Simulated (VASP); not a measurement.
Input of a VASP 6.6.1 run:

INCAR

```
  ALGO = Normal
  EDIFF = 1E-6
  ENCUT = 520
  GGA = PE
  ISIF = 2
  ISMEAR = 0
  LASPH = T
  LCHARG = T
  LELF = T
  LREAL = F
  LVHAR = T
  LWAVE = F
  NBANDS = 11
  NELM = 80
  PREC = Accurate
  SIGMA = 0.05
```

File KPOINTS:

```
k-points
0
Gamma
  8 8 8
```

The input POSCAR:

```
Si
1.0
    0.0000000000      2.7218511865      2.7218511865
    2.7218511865      0.0000000000      2.7218511865
    2.7218511865      2.7218511865      0.0000000000
Si
2
Direct
    0.5000000000      0.5000000000      0.5000000000
    0.7500000000      0.7500000000      0.7500000000
```

Potentials or basis: VASP PAW PBE potentials, release 64 (Si).

Run with:

```console
$ cat potpaw_PBE.64/Si/POTCAR > POTCAR
$ mpirun -np 1 vasp_std > vasp.out
```

**Question.** Estimate the pressure.

**Answer.** 1.3 GPa.

**Question.** What does it give for the band gap on the k mesh?

**Answer.** 0.63 eV, indirect (least direct gap 2.56 eV).

A k mesh can miss the band edges.

Run time: the PBE single point behind this (2 atoms in its input) took 5.7 s on one MPI rank of AMD EPYC 9R45 (Zen 5). The host was shared with other jobs, which can slow a run.
